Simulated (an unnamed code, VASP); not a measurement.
## Cross-check of RbCl between VASP and the unnamed code

Wanted: the spread between two codes on one cell, functional and k mesh.

Method: plane waves, with VASP 6.6.1 beside it; single point at PBEsol, in the unnamed code.

The database entry behind the starting cell differs from later determinations by our own check (about 0.5 % short), so it need not match the best structure at ambient conditions.

## Step 1: Set-up

It takes space group Fm-3m (No. 225, cubic). Conventional cell: a = 6.548 Å, b = 6.548 Å, c = 6.548 Å, α = 90.00°, β = 90.00°, γ = 90.00°. Rb has 6 Cl at 3.27 Å nearest. Cl has 6 Rb at 3.27 Å nearest. Farther neighbours and most contacts between anions are not listed.

Structure file:

```cif
data_structure
_symmetry_space_group_name_H-M 'P 1'
_symmetry_Int_Tables_number 1
_cell_length_a 4.6301
_cell_length_b 4.6301
_cell_length_c 4.6301
_cell_angle_alpha 60.000
_cell_angle_beta 60.000
_cell_angle_gamma 60.000
_cell_volume 70.19
loop_
_atom_site_label
_atom_site_type_symbol
_atom_site_fract_x
_atom_site_fract_y
_atom_site_fract_z
_atom_site_occupancy
Rb1 Rb 0.00000 0.00000 0.00000 1
Cl2 Cl 0.50000 0.50000 0.50000 1
```

## Step 2: VASP: single point, PBEsol

A single point gives forces, pressure and levels at one fixed geometry, so differences don't come from the geometry; what else differs is listed under the comparison.

Lines of VASP's logs that name or quote its potential files are left out.

Contents of INCAR:

```
SYSTEM = RbCl
PREC = Accurate
ENCUT = 400
EDIFF = 1E-05
NELM = 100
ISMEAR = 0
SIGMA = 0.05
LREAL = .FALSE.
ALGO = Normal
GGA = PS
NBANDS = 14
LORBIT = 11
LWAVE = .FALSE.
LCHARG = .FALSE.
KPAR = 4
```

Contents of POSCAR:

```
RbCl
1.0
    0.0000000000      3.2740000000      3.2740000000
    3.2740000000      0.0000000000      3.2740000000
    3.2740000000      3.2740000000      0.0000000000
Rb Cl
1 1
Direct
    0.0000000000      0.0000000000      0.0000000000
    0.5000000000      0.5000000000      0.5000000000
```

Contents of KPOINTS:

```
Automatic mesh
0
Gamma
6 6 6
0 0 0
```

The projector-augmented-wave data sets are Rb_sv and Cl (PBE family, release 64).

Started as:

```
$ mpirun -np 4 vasp_std
```

Numbers of over 12 decimals in the logs are rounded to 6 here.

The program printed:

```text
[banner, memory and clock lines left out]
running    4 mpi-ranks, on    1 nodes
 distrk:  each k-point on    1 cores,    4 groups
 distr:  one band on    1 cores,    1 groups

 POSCAR found type information on POSCAR RbCl
 POSCAR found :  2 types and       2 ions
|                                                                             |
|               ----> ADVICE to this user running VASP <----                  |
|                                                                             |
|     You enforced a specific xc type in the INCAR file but a different       |
|     [... a line on the potential file left out ...]
|     I HOPE YOU KNOW WHAT YOU ARE DOING!                                     |
|                                                                             |

 LDA part: xc-table for (Slater+PW92), standard interpolation
 POSCAR, INCAR and KPOINTS ok, starting setup
 FFT: planning ... GRIDC
 FFT: planning ... GRID_SOFT
 FFT: planning ... GRID
 WAVECAR not read
 entering main loop
       N       E                     dE             d eps       ncg     rms          rms(c)
DAV:   1     0.781842134365E+02    0.78184E+02   -0.58826E+03   448   0.804E+02
DAV:   2    -0.231716834814E+01   -0.80501E+02   -0.73161E+02   642   0.164E+02
DAV:   3    -0.708896071919E+01   -0.47718E+01   -0.47532E+01   594   0.420E+01
DAV:   4    -0.719870209233E+01   -0.10974E+00   -0.10971E+00   638   0.642E+00
DAV:   5    -0.720069437503E+01   -0.19923E-02   -0.19923E-02   604   0.670E-01    0.301E+00
DAV:   6    -0.690071514770E+01    0.29998E+00   -0.44902E-01   544   0.347E+00    0.226E+00
DAV:   7    -0.688198433680E+01    0.18731E-01   -0.10451E-01   574   0.180E+00    0.131E+00
DAV:   8    -0.689376897241E+01   -0.11785E-01   -0.16018E-02   540   0.800E-01    0.156E-01
DAV:   9    -0.689502523171E+01   -0.12563E-02   -0.17468E-03   586   0.227E-01    0.870E-02
DAV:  10    -0.689549406451E+01   -0.46883E-03   -0.41697E-04   454   0.130E-01    0.145E-02
DAV:  11    -0.689551967774E+01   -0.25613E-04   -0.32608E-05   550   0.361E-02    0.111E-02
DAV:  12    -0.689552641530E+01   -0.67376E-05   -0.22272E-05   466   0.262E-02
   1 F= -.68955264E+01 E0= -.68955264E+01  d E =-.162196E-16
```

OUTCAR, selected parts (step 2):

```text
ion  position               nearest neighbor table
   1  0.000  0.000  0.000-   2 3.27   2 3.27   2 3.27   2 3.27   2 3.27   2 3.27
   2  0.500  0.500  0.500-   1 3.27   1 3.27   1 3.27   1 3.27   1 3.27   1 3.27

  LATTYP: Found a face centered cubic cell.
 ALAT       =     6.5480000000

 Subroutine GETGRP returns: Found 48 space group operations
 (whereof 48 operations were pure point group operations)

The static configuration has the point symmetry O_h .

 Found     16 irreducible k-points:

   k-points           NKPTS =     16   k-points in BZ     NKDIM =     16   number of bands    NBANDS=     14

   dimension x,y,z NGX =    30 NGY =   30 NGZ =   30
   dimension x,y,z NGXF=    60 NGYF=   60 NGZF=   60

   ENCUT  =  400.0 eV  29.40 Ry    5.42 a.u.   7.55  7.55  7.55*2*pi/ulx,y,z

   NELECT =      16.0000    total number of electrons

 k-points in reciprocal lattice and weights: Automatic mesh
   0.00000000  0.00000000  0.00000000       0.005
   0.16666667  0.00000000  0.00000000       0.037
   0.33333333  0.00000000  0.00000000       0.037
   0.50000000  0.00000000  0.00000000       0.019
   0.16666667  0.16666667  0.00000000       0.028
   0.33333333  0.16666667  0.00000000       0.111
   0.50000000  0.16666667  0.00000000       0.111
  -0.33333333  0.16666667  0.00000000       0.111
  -0.16666667  0.16666667  0.00000000       0.056
[...]
-0.33333333  0.33333333  0.16666667       0.111
  -0.33333333  0.50000000  0.16666667       0.056

 average (electrostatic) potential at core
       1 -37.8551       2 -94.4484

 E-fermi :  -1.6153

 k-point     1 :       0.0000    0.0000    0.0000
  band No.  band energies     occupation
    ...
      4      -9.7954      2.00000
      5      -9.7954      2.00000
      6      -1.8929      2.00000
      7      -1.8929      2.00000
      8      -1.8929      2.00000
      9       2.9935      0.00000
     10       6.0189      0.00000
     11       6.0189      0.00000
     12       6.0189      0.00000
     13       7.0099      0.00000
    ...

 k-point     2 :       0.1667    0.0000    0.0000
  band No.  band energies     occupation
    ...
      4      -9.7986      2.00000
      5      -9.7875      2.00000
      6      -2.1667      2.00000
      7      -1.9890      2.00000
      8      -1.9890      2.00000
      9       3.6320      0.00000
     10       5.8363      0.00000
     11       6.3717      0.00000
     12       6.3717      0.00000
     13       7.4309      0.00000
    ...

 k-point     3 :       0.3333    0.0000    0.0000
  band No.  band energies     occupation
    ...
      4      -9.8050      2.00000
      5      -9.7723      2.00000
      6      -2.6147      2.00000
      7      -2.1698      2.00000
      8      -2.1698      2.00000
      9       4.9854      0.00000
     10       5.8335      0.00000
     11       7.3476      0.00000
     12       7.3476      0.00000
     13       8.4937      0.00000
    ...

  Total       -0.0084890     -0.0084890     -0.0084890      0.0000000     -0.0000000      0.0000000
  in kB       -0.1937771     -0.1937771     -0.1937771      0.0000000     -0.0000000      0.0000000
  external PRESSURE =      -0.1937771 kB  Pullay stress =       0.0000000 kB

  energy-cutoff  :      400.00
  volume of cell :       70.19
      direct lattice vectors                 reciprocal lattice vectors
     0.000000000  3.274000000  3.274000000    -0.152718387  0.152718387  0.152718387
     3.274000000  0.000000000  3.274000000     0.152718387 -0.152718387  0.152718387
     3.274000000  3.274000000  0.000000000     0.152718387  0.152718387 -0.152718387

 POSITION                                       TOTAL-FORCE (eV/Angst)
 -----------------------------------------------------------------------------------
      0.00000      0.00000      0.00000         0.000000      0.000000      0.000000
      3.27400      3.27400      3.27400        -0.000000     -0.000000     -0.000000
 -----------------------------------------------------------------------------------
    total drift:                                0.000000      0.000000      0.000000

  FREE ENERGIE OF THE ION-ELECTRON SYSTEM (eV)
  ---------------------------------------------------
  free  energy   TOTEN  =        -6.8955264153 eV

  energy  without entropy=       -6.8955264153  energy(sigma->0) =       -6.89552642

 total charge
# of ion       s       p       d       tot
------------------------------------------
    1        1.938   5.356   0.024   7.318
    2        1.579   3.534   0.000   5.113
--------------------------------------------------
tot          3.517   8.890   0.024  12.431

[... 3 further parts left out ...]
```

The run ends at a pressure of -0.02 GPa.

## Step 3: unnamed code: single point, PBEsol

The unnamed code runs on its default PAW (the set named soft_2) files.

The same cell, functional, mesh and smearing now go to the unnamed code, which takes its cutoff from its data sets.

Contents of input.yaml:

```yaml
crystal:
  lattice:
    - [0.0, 3.274, 3.274]
    - [3.274, 0.0, 3.274]
    - [3.274, 3.274, 0.0]
  atoms:
    - { symbol: Rb, position: [0.0, 0.0, 0.0] }
    - { symbol: Cl, position: [0.5, 0.5, 0.5] }
hamiltonian:
  xc: pbesol
  pseudopotentials: { kind: paw }
kpoints:
  mp_grid: { grid: [6, 6, 6] }
scf:
  occupations: { method: gaussian, width: 0.05 }
  n_extra_bands: 4
output:
  forces: true
  stress: true
  eigenvalues: true
  write_density: true
  write_potential: true
  elf: true
  volumetric_format: npy
```

Started as:

```
$ dft run input.yaml --threads 2 --pin off --max-ram 4608MiB --backend cpu --events-out ev --progress --plain --runs-dir out
```

The program printed:

```text
scf.n_extra_bands = 4 over 8 filled bands (N_el = 16.0): the run solves 12 bands
Engine: dft, x86_64-unknown-linux-gnu
Pseudopotentials: kind: paw
Pseudopotential: Rb, paw, valence charge 9, recommended cutoff 420 eV (normal), Rb.paw
Pseudopotential: Cl, paw, valence charge 7, recommended cutoff 420 eV (normal), Cl.paw
Functional definition: PBEsol
  exchange = pbesol_x
  correlation = pbesol_c
Crystal: 2 atoms, lattice volume = 70.189 Å³
Basis set: ecut = 420 eV, 1363 PW (Γ), exchange–correlation on 64×64×64 points (8 copies of the dense FFT grid, shifted against one another)
Bands: 12, of which v1, the nominal top of the filled ones, is band 8 counted from 1 (7 counted from 0)
Symmetry: 48 space group operations
Space group: Fm-3m (ITA 225), of the structure as read, at distance tolerance 4.1e-5 Å
k-points: 16 of 216
Non-local potential: Rb, projectors of the file, l = 0: 3, l = 1: 2, l = 2: 2
Non-local potential: Cl, projectors of the file, l = 0: 2, l = 1: 2, l = 2: 2
PAW form: soft (Blöchl's): semilocal exchange-correlation on the pseudo side does not see the compensation charge
PAW frozen core: Rb, regenerated for the run's functional, and the local potential with it (the file was generated under x = pbe(κ = 0.804, μ = 0.219515), c = pbe(β = 0.066725))
PAW frozen core: Cl, regenerated for the run's functional, and the local potential with it (the file was generated under x = pbe(κ = 0.804, μ = 0.219515), c = pbe(β = 0.066725))
PAW one-centre angular grid: Rb, 110 points (default); XC on 64 Gauss nodes
PAW one-centre angular grid: Cl, 110 points (default); XC on 64 Gauss nodes
Initial density: superposition of atomic densities (neutral atoms: chi_scale 0, normalization atom), corrected by the library's trained network
Initial wavefunctions: pseudopotential atomic-orbital guess
Functional: x = pbesol(κ = 0.804, μ = 0.123457), c = pbesol(β = 0.046)
SCF iter   1: F=—  HF=-4281.684658 eV  |F-HF|=—  |Δ(HF+E_count)|=         —  Δρ=2.86e-3  dr2=9.14e-3  ethr=1.77e-3  ⟨swp⟩=8.2  Hψ=1356  notcnv=0
preconditioner: auto → none  [insulator: Δε(μ)=4.816 eV  Ē_g=13.671 eV  σ=0.050 eV  W_gap=1.00  n_scr=14 (ndim 8)  ℏωp=16.6 eV  f_vac=0.096  D(μ)=0.00/eV (n_scr^D=0)  ε∞_Penn≈2.5]
SCF iter   2: F=—  HF=-4281.682252 eV  |F-HF|=—  |Δ(HF+E_count)|=   2.41e-3  Δρ=9.32e-4  dr2=3.83e-4  ethr=5.71e-5  ⟨swp⟩=2.0  Hψ=462  notcnv=0
SCF iter   3: F=—  HF=-4281.682185 eV  |F-HF|=—  |Δ(HF+E_count)|=   6.63e-5  Δρ=4.04e-4  dr2=6.49e-5  ethr=2.39e-6  ⟨swp⟩=2.1  Hψ=244  notcnv=0
SCF iter   4: F=—  HF=-4281.682202 eV  |F-HF|=—  |Δ(HF+E_count)|=   1.64e-5  Δρ=8.51e-5  dr2=3.24e-6  ethr=4.06e-7  ⟨swp⟩=1.2  Hψ=220  notcnv=0
iter 5 did not close the SCF: its close was put off for the readings that it lacked (scf_convergence_deferred on its scf_iter line)
SCF iter   5: F=-4281.682202 eV  HF=-4281.682202 eV  |F-HF|=2.38e-8  |Δ(HF+E_count)|=   3.82e-7  Δρ=9.14e-6  dr2=3.99e-8  ethr=2.03e-8  ⟨swp⟩=2.0  Hψ=284  notcnv=0
SCF iter   6: F=-4281.682202 eV  HF=-4281.682202 eV  |F-HF|=5.98e-10  |Δ(HF+E_count)|=   2.63e-8  Δρ=7.76e-7  dr2=2.13e-10  ethr=2.49e-10  ⟨swp⟩=6.6  Hψ=1185  notcnv=0
SCF 1 converged in 6 iterations: F = -4281.682202 eV  dr2 = 2.13e-10
  greatest PAW one-centre occupation: 0.973 electrons in one spin orbital (limit 2), on the Rb atom at site 0 (counted from 0), in its partial waves of l = 0
SCF converged after 6 iterations
Free energy (F): -4281.682202 eV
Harris-Foulkes:  -4281.682202 eV  (|F-HF|=5.98e-10)
Internal energy: -4281.682202 eV  (E = F + TS)
E sigma→0 (E₀):  -4281.682202 eV
Fermi energy:    3.471625 eV
--- Per-component energies (eV) ---
  E_band       = -105.034079
  E_kinetic    = 354.458087
  E_local      = -804.045450  (includes V_loc(G=0)·N_el)
  E_nonlocal   = 203.574432
  E_hartree    = 217.496242
  E_xc         = -235.945364
  E_vxc        = -258.559793  (∫ρ·V_xc dr)
  E_paw        = -3211.083527  (= ΣΔE_a)
  E_vpaw       = -35.454003  (= ΣTr[D̂ρ^β])
  E_aug_tail   = 0.000093  (compensation charges beyond the density's cutoff)
  E_ewald      = -806.338818
  E_core_change = 0.202103  (= ΣΔE_core)
  E_smearing   = -0.000000  (= −TS)
  E_closure    = 0.000000  (closes the sum)
  Σ components = -4281.682202   (vs F -4281.682202, Δ=0.00e0)
--- Forces (eV/Å), atoms counted from 1 ---
  atom   1  Rb    -0.00000000    -0.00000000     0.00000000
  atom   2  Cl     0.00000000    -0.00000000     0.00000000
  max |Σ_I F_I| component: 1.14e-29 eV/Å
--- Stress (GPa, compression-positive) ---
       -0.036368       0.000000       0.000000
        0.000000      -0.036368       0.000000
        0.000000       0.000000      -0.036368
  P = ⅓ Tr σ = -0.0364 GPa (-0.364 kbar)
--- Band table (eV; the first three rows and the last of 16) ---
  k-point 0: bands = [... 4 lower, -6.8683, 1.0259, 1.0259, 1.0259, 5.9168, 8.9294, 8.9294, 8.9294]
  k-point 1: bands = [... 4 lower, -6.8606, 0.7533, 0.9306, 0.9306, 6.5551, 8.7474, 9.2803, 9.2803]
  k-point 2: bands = [... 4 lower, -6.8455, 0.3072, 0.7512, 0.7512, 7.9070, 8.7477, 10.2543, 10.2543]
  k-point 15: bands = [... 4 lower, -6.8857, 0.6473, 0.7356, 0.8443, 7.8113, 9.4998, 9.7861, 10.8308]
```

It took 0.73 s on 2 threads of AMD EPYC 7B13 (Zen 3), shared host; peak memory 0.36 GiB; 1.2 s of CPU time.

The run ends at a pressure of -0.04 GPa.

## Step 4: Side by side

Known differences besides the PAW data sets themselves: the cutoff is 420 eV in the unnamed code and 400 eV in VASP; the unnamed code makes its cores anew for this functional, VASP keeps those of its PBE data sets; VASP leaves aspherical gradient terms in its spheres out (LASPH is not set), the unnamed code keeps them. Total energies have different zeros and are not compared.

Compared:

| quantity | unnamed code | VASP | difference |
| --- | --- | --- | --- |
| pressure (GPa) | -0.04 | -0.02 | -0.02 |
| gap on the k mesh (eV) | 4.891 | 4.886 | +0.005 |

## Step 5: Results

```
difference in gap on the k mesh (single point, PBEsol) : 0.0046 eV
```

What this shows: The difference in gap on the k mesh is 0.0046 eV (single point, PBEsol), within the 0.08 eV picked in this series as the mark of a large difference. Differences of this kind measure data sets and numerical settings, not the functional's error against experiment.

[Lines on the potential files, build, host, timing and source positions are cut from VASP's logs without a mark.]

[Logs are printed without paths, hosts, clocks, repeated set-up lines and the standing remarks that a program may print on its own settings, such as how far it seeks lower states.]

[Hosts, paths, dates, database ids (printed as entryN), source tags and the programs' standing remarks are cut or masked in the printed files.]
